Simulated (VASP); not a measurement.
**BaFe2S3: magnetic orders**

Is BaFe2S3 a ferromagnet or an antiferromagnet at this level? The start is a cell from a database of measured crystal structures.

Main program and level: VASP 6.6.1; PBE, DFT+U (Fe d 4.5 eV), spin-polarised, from parallel moments; plane waves and PAW (Ba_sv, Fe, S), in the first sound run; inputs show where later runs differ.

### 1. The structure

The structure is orthorhombic, space group Cmcm (No. 63). The conventional cell has a = 8.784 Å, b = 11.219 Å, c = 5.286 Å, α = 90.00°, β = 90.00°, γ = 90.00°. Nearest to Ba lie 10 S at 3.29 to 3.92 Å and 4 Fe at 3.92 Å. Nearest to Fe lie 4 S at 2.27 to 2.29 Å. Nearest to S lie 2 Fe at 2.27 Å and 4 Ba at 3.29 to 3.92 Å. Nearest to S lie 4 Fe at 2.29 Å and 2 Ba at 3.46 Å. Farther neighbours and most contacts between anions are not listed.

### 2. Magnetic order, 12 atoms, start order ferro

Each run starts from other signs of the moments at the same geometry and cutoff; gentle mixing helps it keep them. Any wave vector in a name is a fraction of the reciprocal vectors of the first cell as typed.

INCAR

```
SYSTEM = BaFe2S3
PREC = Normal
ENCUT = 350
EDIFF = 1E-06
NELM = 150
ISMEAR = -1
SIGMA = 0.02
LREAL = .FALSE.
ALGO = Normal
GGA = PE
NBANDS = 60
ISPIN = 2
MAGMOM = 0 0 4 4 4 4 0 0 0 0 0 0
LDAU = .TRUE.
LDAUTYPE = 2
LDAUL = -1 2 -1
LDAUU = 0 4.5 0
LDAUJ = 0 0 0
LDAUPRINT = 1
LASPH = .TRUE.
LMAXMIX = 4
LORBIT = 11
LWAVE = .FALSE.
LCHARG = .TRUE.
KPAR = 4
AMIX = 0.2
BMIX = 1E-04
AMIX_MAG = 0.8
BMIX_MAG = 1E-04
```

POSCAR

```
BaFe2S3
1.0
    4.3917500000     -5.6095000000      0.0000000000
    4.3917500000      5.6095000000      0.0000000000
    0.0000000000      0.0000000000      5.2860000000
Ba Fe S
2 4 6
Direct
    0.3141000000      0.6859000000      0.2500000000
    0.6859000000      0.3141000000      0.7500000000
    0.8464000000      0.8464000000      0.0000000000
    0.1536000000      0.1536000000      0.5000000000
    0.1536000000      0.1536000000      0.0000000000
    0.8464000000      0.8464000000      0.5000000000
    0.8306000000      0.5842000000      0.2500000000
    0.1694000000      0.4158000000      0.7500000000
    0.5842000000      0.8306000000      0.7500000000
    0.4158000000      0.1694000000      0.2500000000
    0.8853000000      0.1147000000      0.2500000000
    0.1147000000      0.8853000000      0.7500000000
```

KPOINTS

```
Automatic mesh
0
Gamma
4 4 4
0 0 0
```

Potentials, in the order of the species: Ba_sv, Fe and S (PBE family, release 64).

On the command line:

```console
$ mpirun -np 4 vasp_std
```

What it wrote:

```text
[banner, memory and clock lines left out]
running    4 mpi-ranks, on    1 nodes
 distrk:  each k-point on    1 cores,    4 groups
 distr:  one band on    1 cores,    1 groups

 POSCAR found type information on POSCAR BaFeS
 POSCAR found :  3 types and      12 ions
 LDA part: xc-table for (Slater+PW92), standard interpolation
 POSCAR, INCAR and KPOINTS ok, starting setup
 FFT: planning ... GRIDC
 FFT: planning ... GRID_SOFT
 FFT: planning ... GRID
 WAVECAR not read
 entering main loop
       N       E                     dE             d eps       ncg     rms          rms(c)
DAV:   1     0.715850440969E+03    0.71585E+03   -0.28605E+04  5040   0.104E+03
DAV:   2     0.390614024573E+02   -0.67679E+03   -0.64663E+03  5160   0.302E+02
DAV:   3    -0.634334061673E+02   -0.10249E+03   -0.99191E+02  7088   0.132E+02
DAV:   4    -0.689125315871E+02   -0.54791E+01   -0.54394E+01  7048   0.321E+01
DAV:   5    -0.691795248957E+02   -0.26699E+00   -0.26672E+00  8504   0.634E+00    0.341E+01
DAV:   6    -0.607667300033E+02    0.84128E+01   -0.45607E+01  7648   0.690E+01    0.340E+01
DAV:   7    -0.613698648189E+02   -0.60313E+00   -0.78356E+00  6292   0.122E+01    0.247E+01
DAV:   8    -0.613887871708E+02   -0.18922E-01   -0.17949E+00  7660   0.838E+00    0.151E+01
DAV:   9    -0.616308698733E+02   -0.24208E+00   -0.18780E+00  7860   0.109E+01    0.654E+00
DAV:  10    -0.617832293693E+02   -0.15236E+00   -0.54701E-01  6804   0.737E+00    0.262E+00
DAV:  11    -0.618111849241E+02   -0.27956E-01   -0.16196E-01  6880   0.250E+00    0.237E+00
DAV:  12    -0.618582515484E+02   -0.47067E-01   -0.63194E-02  7616   0.128E+00    0.116E+00
DAV:  13    -0.618844559643E+02   -0.26204E-01   -0.31555E-02  7324   0.876E-01    0.564E-01
DAV:  14    -0.618989133792E+02   -0.14457E-01   -0.21269E-02  6816   0.732E-01    0.375E-01
DAV:  15    -0.619006953068E+02   -0.17819E-02   -0.41700E-03  6696   0.370E-01    0.267E-01
DAV:  16    -0.619023827146E+02   -0.16874E-02   -0.19355E-03  7168   0.221E-01    0.160E-01
DAV:  17    -0.619034617191E+02   -0.10790E-02   -0.30835E-03  7264   0.287E-01    0.101E-01
DAV:  18    -0.619038860097E+02   -0.42429E-03   -0.86910E-04  7408   0.145E-01    0.651E-02
DAV:  19    -0.619041369461E+02   -0.25094E-03   -0.29080E-04  7620   0.801E-02    0.581E-02
DAV:  20    -0.619045865177E+02   -0.44957E-03   -0.12260E-03  7620   0.195E-01    0.518E-02
DAV:  21    -0.619049310219E+02   -0.34450E-03   -0.10973E-03  7732   0.187E-01    0.471E-02
DAV:  22    -0.619052050646E+02   -0.27404E-03   -0.97118E-04  7784   0.185E-01    0.409E-02
DAV:  23    -0.619054566353E+02   -0.25157E-03   -0.24713E-03  7548   0.309E-01    0.373E-02
DAV:  24    -0.619056707432E+02   -0.21411E-03   -0.26630E-03  7736   0.306E-01    0.406E-02
DAV:  25    -0.619058525133E+02   -0.18177E-03   -0.34066E-04  6848   0.101E-01    0.382E-02
DAV:  26    -0.619058646721E+02   -0.12159E-04   -0.17704E-05  5776   0.291E-02    0.381E-02
DAV:  27    -0.619058384910E+02    0.26181E-04   -0.26809E-05  6432   0.363E-02    0.484E-02
DAV:  28    -0.619056098611E+02    0.22863E-03   -0.12860E-03  7904   0.239E-01    0.666E-02
DAV:  29    -0.619055917854E+02    0.18076E-04   -0.30126E-04  7688   0.946E-02    0.620E-02
DAV:  30    -0.619056965874E+02   -0.10480E-03   -0.30511E-04  7752   0.128E-01    0.571E-02
[...]
DAV:  52    -0.619059206088E+02   -0.13376E-03   -0.95476E-04  7900   0.183E-01    0.368E-02
DAV:  53    -0.619061011195E+02   -0.18051E-03   -0.10590E-03  7800   0.195E-01    0.465E-02
DAV:  54    -0.619060433276E+02    0.57792E-04   -0.30574E-04  7452   0.138E-01    0.449E-02
DAV:  55    -0.619057361253E+02    0.30720E-03   -0.19055E-03  7604   0.278E-01    0.422E-02
DAV:  56    -0.619059174369E+02   -0.18131E-03   -0.45633E-04  7580   0.164E-01    0.364E-02
DAV:  57    -0.619058235491E+02    0.93888E-04   -0.26147E-04  7480   0.115E-01    0.356E-02
DAV:  58    -0.619050622238E+02    0.76133E-03   -0.74742E-03  7516   0.554E-01    0.602E-02
DAV:  59    -0.619049008124E+02    0.16141E-03   -0.24792E-03  7800   0.267E-01    0.720E-02
DAV:  60    -0.619050050739E+02   -0.10426E-03   -0.14718E-04  5944   0.746E-02    0.708E-02
DAV:  61    -0.619052414558E+02   -0.23638E-03   -0.68713E-04  7436   0.171E-01    0.531E-02
DAV:  62    -0.619051187067E+02    0.12275E-03   -0.21072E-04  7384   0.108E-01    0.647E-02
DAV:  63    -0.619051195577E+02   -0.85102E-06   -0.64207E-06  4648   0.119E-02
   1 F= -.61905120E+02 E0= -.61904312E+02  d E =-.161451E-02  mag=    15.9564
```

The job ended after 6.4 min (4 MPI ranks of AMD EPYC 7R43, shared host; peak memory 1.5 GiB; 26 min of CPU time).

The logs omit lines about the potential files and the build; timing stands in the text.

From OUTCAR (step 2):

```text
ion  position               nearest neighbor table
   1  0.314  0.686  0.250-   8 3.29   9 3.29   8 3.29   9 3.29   7 3.35  10 3.35  12 3.46  12 3.46
                             3 3.92   6 3.92   4 3.92   5 3.92
   2  0.686  0.314  0.750-   7 3.29  10 3.29   7 3.29  10 3.29   9 3.35   8 3.35  11 3.46  11 3.46
                             3 3.92   6 3.92   4 3.92   5 3.92
   3  0.846  0.846  0.000-   7 2.27   9 2.27  11 2.29  12 2.29   6 2.64   6 2.64   5 2.70   2 3.92
                             1 3.92
   4  0.154  0.154  0.500-   8 2.27  10 2.27  11 2.29  12 2.29   5 2.64   5 2.64   6 2.70   1 3.92
                             2 3.92
   5  0.154  0.154  0.000-   8 2.27  10 2.27  11 2.29  12 2.29   4 2.64   4 2.64   3 2.70   1 3.92
                             2 3.92
   6  0.846  0.846  0.500-   7 2.27   9 2.27  11 2.29  12 2.29   3 2.64   3 2.64   4 2.70   2 3.92
                             1 3.92
   7  0.831  0.584  0.250-   3 2.27   6 2.27   2 3.29   2 3.29   1 3.35
   8  0.169  0.416  0.750-   4 2.27   5 2.27   1 3.29   1 3.29   2 3.35
   9  0.584  0.831  0.750-   3 2.27   6 2.27   1 3.29   1 3.29   2 3.35
  10  0.416  0.169  0.250-   4 2.27   5 2.27   2 3.29   2 3.29   1 3.35
  11  0.885  0.115  0.250-   3 2.29   4 2.29   5 2.29   6 2.29   2 3.46   2 3.46
  12  0.115  0.885  0.750-   3 2.29   4 2.29   5 2.29   6 2.29   1 3.46   1 3.46

  LATTYP: Found a base centered orthorhombic cell.
 ALAT       =     8.7835000000
 B/A-ratio  =     1.2772812660
 C/A-ratio  =     0.6018102123

 Subroutine GETGRP returns: Found  8 space group operations
 (whereof  4 operations were pure point group operations)

The static configuration has the point symmetry C_2h.
 The point group associated with its full space group is D_2h.

 Found     21 irreducible k-points:

   k-points           NKPTS =     21   k-points in BZ     NKDIM =     21   number of bands    NBANDS=     60

   dimension x,y,z NGX =    36 NGY =   36 NGZ =   24
   dimension x,y,z NGXF=    72 NGYF=   72 NGZF=   48

   ENCUT  =  350.0 eV  25.72 Ry    5.07 a.u.  10.87 10.87  8.06*2*pi/ulx,y,z

   NELECT =      88.0000    total number of electrons

 k-points in reciprocal lattice and weights: Automatic mesh
   0.00000000  0.00000000  0.00000000       0.016
   0.25000000 -0.00000000  0.00000000       0.062
   0.50000000 -0.00000000  0.00000000       0.031
   0.25000000  0.25000000  0.00000000       0.031
   0.50000000  0.25000000  0.00000000       0.062
  -0.25000000  0.25000000  0.00000000       0.031
   0.50000000  0.50000000  0.00000000       0.016
   0.00000000  0.00000000  0.25000000       0.031
   0.25000000 -0.00000000  0.25000000       0.125
[...]
-0.25000000  0.25000000  0.50000000       0.031
   0.50000000  0.50000000  0.50000000       0.016

atom =   3  type =  2  l = 2

 onsite density matrix

spin component  1

  0.9733  0.0000  0.0000  0.0011 -0.0000
  0.0000  0.9739 -0.0018 -0.0000  0.0032
  0.0000 -0.0018  0.9611 -0.0000  0.0013
  0.0011 -0.0000 -0.0000  0.9695  0.0000
 -0.0000  0.0032  0.0013  0.0000  0.9642

spin component  2

  0.2245 -0.0000  0.0000 -0.0227 -0.0000
 -0.0000  0.1701  0.1512  0.0000 -0.0304
  0.0000  0.1512  0.7129 -0.0000 -0.1890
 -0.0227  0.0000 -0.0000  0.1193  0.0000
 -0.0000 -0.0304 -0.1890  0.0000  0.1408

 occupancies and eigenvectors

  o =  0.0802  v =  0.0000  0.0000  0.0000  0.0000  0.0000  0.0000 -0.2511  0.3317  0.0000  0.9094      0.0000  0.0000  0.0000  0.0000  0.0000  0.0000  0.0000  0.0000  0.0000  0.0000
  o =  0.1146  v =  0.0000  0.0000  0.0000  0.0000  0.0000  0.2024 -0.0000  0.0000  0.9793 -0.0000      0.0000  0.0000  0.0000  0.0000  0.0000  0.0000  0.0000  0.0000  0.0000  0.0000
  o =  0.1368  v =  0.0000  0.0000  0.0000  0.0000  0.0000  0.0000  0.9391 -0.1442  0.0000  0.3119      0.0000  0.0000  0.0000  0.0000  0.0000  0.0000  0.0000  0.0000  0.0000  0.0000
  o =  0.2292  v =  0.0000  0.0000  0.0000  0.0000  0.0000 -0.9793  0.0000 -0.0000  0.2024  0.0000      0.0000  0.0000  0.0000  0.0000  0.0000  0.0000  0.0000  0.0000  0.0000  0.0000
  o =  0.8068  v =  0.0000  0.0000  0.0000  0.0000  0.0000 -0.0000 -0.2346 -0.9323 -0.0000  0.2753      0.0000  0.0000  0.0000  0.0000  0.0000  0.0000  0.0000  0.0000  0.0000  0.0000
  o =  0.9600  v = -0.0000  0.2126  0.8754 -0.0000 -0.4340  0.0000  0.0000  0.0000  0.0000  0.0000      0.0000  0.0000  0.0000  0.0000  0.0000  0.0000  0.0000  0.0000  0.0000  0.0000
  o =  0.9642  v = -0.0000 -0.1951  0.4733  0.0000  0.8590  0.0000  0.0000  0.0000  0.0000  0.0000      0.0000  0.0000  0.0000  0.0000  0.0000  0.0000  0.0000  0.0000  0.0000  0.0000
  o =  0.9692  v = -0.2665 -0.0000  0.0000  0.9638 -0.0000  0.0000  0.0000  0.0000  0.0000  0.0000      0.0000  0.0000  0.0000  0.0000  0.0000  0.0000  0.0000  0.0000  0.0000  0.0000
  o =  0.9736  v = -0.9638  0.0000 -0.0000 -0.2665  0.0000  0.0000  0.0000  0.0000  0.0000  0.0000      0.0000  0.0000  0.0000  0.0000  0.0000  0.0000  0.0000  0.0000  0.0000  0.0000
  o =  0.9750  v =  0.0000  0.9575 -0.0980  0.0000  0.2714  0.0000  0.0000  0.0000  0.0000  0.0000      0.0000  0.0000  0.0000  0.0000  0.0000  0.0000  0.0000  0.0000  0.0000  0.0000

atom =   4  type =  2  l = 2

 onsite density matrix

spin component  1

  0.9733 -0.0000  0.0000 -0.0011 -0.0000
 -0.0000  0.9739  0.0018 -0.0000 -0.0032
  0.0000  0.0018  0.9611  0.0000  0.0013
 -0.0011 -0.0000  0.0000  0.9695  0.0000
 -0.0000 -0.0032  0.0013  0.0000  0.9642

spin component  2

  0.2245  0.0000  0.0000  0.0227 -0.0000
  0.0000  0.1701 -0.1512  0.0000  0.0304
  0.0000 -0.1512  0.7129  0.0000 -0.1890
  0.0227  0.0000  0.0000  0.1193 -0.0000
 -0.0000  0.0304 -0.1890 -0.0000  0.1408

 occupancies and eigenvectors

  o =  0.0802  v =  0.0000  0.0000  0.0000  0.0000  0.0000 -0.0000  0.2511  0.3317  0.0000  0.9094      0.0000  0.0000  0.0000  0.0000  0.0000  0.0000  0.0000  0.0000  0.0000  0.0000
  o =  0.1146  v =  0.0000  0.0000  0.0000  0.0000  0.0000 -0.2024  0.0000  0.0000  0.9793 -0.0000      0.0000  0.0000  0.0000  0.0000  0.0000  0.0000  0.0000  0.0000  0.0000  0.0000
  o =  0.1368  v =  0.0000  0.0000  0.0000  0.0000  0.0000  0.0000  0.9391  0.1442 -0.0000 -0.3119      0.0000  0.0000  0.0000  0.0000  0.0000  0.0000  0.0000  0.0000  0.0000  0.0000
  o =  0.2292  v =  0.0000  0.0000  0.0000  0.0000  0.0000 -0.9793  0.0000  0.0000 -0.2024 -0.0000      0.0000  0.0000  0.0000  0.0000  0.0000  0.0000  0.0000  0.0000  0.0000  0.0000
  o =  0.8068  v =  0.0000  0.0000  0.0000  0.0000  0.0000 -0.0000  0.2346 -0.9323 -0.0000  0.2753      0.0000  0.0000  0.0000  0.0000  0.0000  0.0000  0.0000  0.0000  0.0000  0.0000
[...]
o =  0.1368  v =  0.0000  0.0000  0.0000  0.0000  0.0000 -0.0000 -0.9391 -0.1442  0.0000  0.3119      0.0000  0.0000  0.0000  0.0000  0.0000  0.0000  0.0000  0.0000  0.0000  0.0000
  o =  0.2292  v =  0.0000  0.0000  0.0000  0.0000  0.0000 -0.9793  0.0000  0.0000 -0.2024  0.0000      0.0000  0.0000  0.0000  0.0000  0.0000  0.0000  0.0000  0.0000  0.0000  0.0000
  o =  0.8068  v =  0.0000  0.0000  0.0000  0.0000  0.0000 -0.0000  0.2346 -0.9323 -0.0000  0.2753      0.0000  0.0000  0.0000  0.0000  0.0000  0.0000  0.0000  0.0000  0.0000  0.0000
  o =  0.9600  v =  0.0000  0.2126 -0.8754 -0.0000  0.4340  0.0000  0.0000  0.0000  0.0000  0.0000      0.0000  0.0000  0.0000  0.0000  0.0000  0.0000  0.0000  0.0000  0.0000  0.0000
  o =  0.9642  v = -0.0000  0.1951  0.4733 -0.0000  0.8590  0.0000  0.0000  0.0000  0.0000  0.0000      0.0000  0.0000  0.0000  0.0000  0.0000  0.0000  0.0000  0.0000  0.0000  0.0000
  o =  0.9692  v =  0.2665 -0.0000 -0.0000  0.9638  0.0000  0.0000  0.0000  0.0000  0.0000  0.0000      0.0000  0.0000  0.0000  0.0000  0.0000  0.0000  0.0000  0.0000  0.0000  0.0000
  o =  0.9736  v = -0.9638 -0.0000 -0.0000  0.2665  0.0000  0.0000  0.0000  0.0000  0.0000  0.0000      0.0000  0.0000  0.0000  0.0000  0.0000  0.0000  0.0000  0.0000  0.0000  0.0000
  o =  0.9750  v =  0.0000 -0.9575 -0.0980 -0.0000  0.2714  0.0000  0.0000  0.0000  0.0000  0.0000      0.0000  0.0000  0.0000  0.0000  0.0000  0.0000  0.0000  0.0000  0.0000  0.0000

 average (electrostatic) potential at core
       1 -35.8552       2 -35.8552       3 -45.9938       4 -45.9938       5 -45.9938
       6 -45.9938       7 -86.7686       8 -86.7686       9 -86.7686      10 -86.7686
      11 -87.4216      12 -87.4216

 E-fermi :   4.1085

 spin component 1
 k-point     1 :       0.0000    0.0000    0.0000
  band No.  band energies     occupation
    ...
     47       2.4705      1.00000
     48       2.6062      1.00000
     49       3.1477      1.00000
     50       3.6621      1.00000
     51       4.0832      0.77933
     52       4.1819      0.02486
     53       6.4880      0.00000
     54       6.6689      0.00000
     55       6.8028      0.00000
     56       6.9642      0.00000
    ...

 k-point     2 :       0.2500   -0.0000    0.0000
  band No.  band energies     occupation
    ...
     48       2.7197      1.00000
     49       3.1940      1.00000
     50       3.5328      1.00000
     51       3.5358      1.00000
     52       4.0694      0.87613
     53       6.7343      0.00000
     54       7.0355      0.00000
     55       7.1799      0.00000
     56       7.2143      0.00000
     57       7.2376      0.00000
    ...

 k-point     3 :       0.5000   -0.0000    0.0000
  band No.  band energies     occupation
    ...
     48       2.6205      1.00000
     49       2.8035      1.00000
     50       3.3192      1.00000
     51       3.4038      1.00000
     52       3.9616      0.99935
     53       7.1306      0.00000
     54       7.2960      0.00000
     55       7.3689      0.00000
     56       7.6214      0.00000
     57       7.6512      0.00000
    ...

 k-point     4 :       0.2500    0.2500    0.0000
  band No.  band energies     occupation
    ...
     48       2.7436      1.00000
     49       3.0110      1.00000
     50       3.3612      1.00000
     51       3.4323      1.00000
     52       3.6268      1.00000
     53       6.9658      0.00000
     54       7.2289      0.00000
     55       7.3650      0.00000
     56       7.5257      0.00000
     57       7.9051      0.00000
    ...

 k-point     5 :       0.5000    0.2500    0.0000
  band No.  band energies     occupation
    ...
     48       2.5221      1.00000
     49       2.7637      1.00000
     50       3.2536      1.00000
     51       3.3705      1.00000
     52       3.7411      1.00000
     53       7.1585      0.00000
     54       7.3751      0.00000
     55       7.6084      0.00000
     56       7.6794      0.00000
     57       7.9206      0.00000
    ...

 k-point     6 :      -0.2500    0.2500    0.0000
  band No.  band energies     occupation
    ...
     48       2.3559      1.00000
     49       3.1719      1.00000
     50       3.3184      1.00000
     51       3.5574      1.00000
     52       3.9604      0.99939
     53       6.7312      0.00000
     54       6.9561      0.00000
     55       7.3966      0.00000
     56       7.5665      0.00000
     57       7.6712      0.00000
    ...

  Total       15.5560922     14.0062291     12.7206959      0.0000000      0.0000000      0.0000000
  in kB       95.6956449     86.1614289     78.2532773      0.0000000      0.0000000      0.0000000
  external PRESSURE =      86.7034504 kB  Pullay stress =       0.0000000 kB

  energy-cutoff  :      350.00
  volume of cell :      260.45
      direct lattice vectors                 reciprocal lattice vectors
     4.391750000 -5.609500000  0.000000000     0.113849832 -0.089134504  0.000000000
     4.391750000  5.609500000  0.000000000     0.113849832  0.089134504  0.000000000
     0.000000000  0.000000000  5.286000000     0.000000000  0.000000000  0.189178963

 POSITION                                       TOTAL-FORCE (eV/Angst)
 -----------------------------------------------------------------------------------
      4.39175      2.08561      1.32150         0.000000      0.036677     -0.000000
      4.39175     -2.08561      3.96450         0.000000     -0.036677     -0.000000
      7.43435      0.00000      0.00000        -0.858907      0.000000     -0.000000
      1.34915      0.00000      2.64300         0.858907      0.000000      0.000000
      1.34915      0.00000      0.00000         0.858907      0.000000     -0.000000
      7.43435      0.00000      2.64300        -0.858907      0.000000     -0.000000
      6.21345     -1.38218      1.32150        -0.625365     -0.617565     -0.000000
      2.57005      1.38218      3.96450         0.625365      0.617565     -0.000000
      6.21345      1.38218      3.96450        -0.625365      0.617565     -0.000000
      2.57005     -1.38218      1.32150         0.625365     -0.617565     -0.000000
      4.39175     -4.32268      1.32150         0.000000      2.171036      0.000000
      4.39175      4.32268      3.96450         0.000000     -2.171036      0.000000
 -----------------------------------------------------------------------------------
    total drift:                                0.000000     -0.000000     -0.000000

  FREE ENERGIE OF THE ION-ELECTRON SYSTEM (eV)
  ---------------------------------------------------
  free  energy   TOTEN  =       -61.9051195577 eV

  energy  without entropy=      -61.9035050505  energy(sigma->0) =      -61.90431230

 total charge
# of ion       s       p       d       tot
------------------------------------------
    1        1.997   5.611   0.223   7.831
    2        1.997   5.611   0.223   7.831
    3        0.415   0.539   6.184   7.139
    4        0.415   0.539   6.184   7.139
    5        0.415   0.539   6.184   7.139
    6        0.415   0.539   6.184   7.139
    7        1.328   2.445   0.000   3.773
    8        1.328   2.445   0.000   3.773
    9        1.328   2.445   0.000   3.773
   10        1.328   2.445   0.000   3.773
   11        1.326   2.491   0.000   3.817
   12        1.326   2.491   0.000   3.817
--------------------------------------------------
tot         13.619  28.143  25.181  66.943

 magnetization (x)
# of ion       s       p       d       tot
------------------------------------------
    1        0.002   0.003   0.019   0.024
    2        0.002   0.003   0.019   0.024
    3        0.026   0.055   3.467   3.549
    4        0.026   0.055   3.467   3.549
    5        0.026   0.055   3.467   3.549
    6        0.026   0.055   3.467   3.549
    7        0.007   0.123   0.000   0.130
    8        0.007   0.123   0.000   0.130
    9        0.007   0.123   0.000   0.130
   10        0.007   0.123   0.000   0.130
   11        0.012   0.131   0.000   0.143
   12        0.012   0.131   0.000   0.143
--------------------------------------------------
tot          0.161   0.981  13.907  15.049

[... 6 further parts left out ...]
```

The magnetic state follows from one typed start and may not be the lowest. The k-mesh is coarse for a metal. Harder data sets than Ba_sv exist (the GW ones), and pressures, volumes and forces can shift noticeably with them.

This step gave:

* electronic cycles: 63
* electrons: 88
* free energy (TOTEN): -61.9051 eV
* energy at zero smearing: -61.9043 eV
* Fermi energy: 4.109 eV
* moment of the cell, from the last line of the log: 15.96 μB
* metallic: yes

(Continued in part 2 of 4.)

[Lines on the potential files, build, host, timing and source positions are cut from VASP's logs without a mark.]

[Logs are printed without paths, hosts, clocks, repeated set-up lines and the standing remarks that a program may print on its own settings, such as how far it seeks lower states.]

[Hosts, paths, dates, database ids (printed as entryN), source tags and the programs' standing remarks are cut or masked in the printed files.]

[Runs that stopped without an error message from VASP are left out.]

[In band tables of VASP the shares of atoms and orbitals are scaled to a sum of 1 inside the atoms' spheres.]
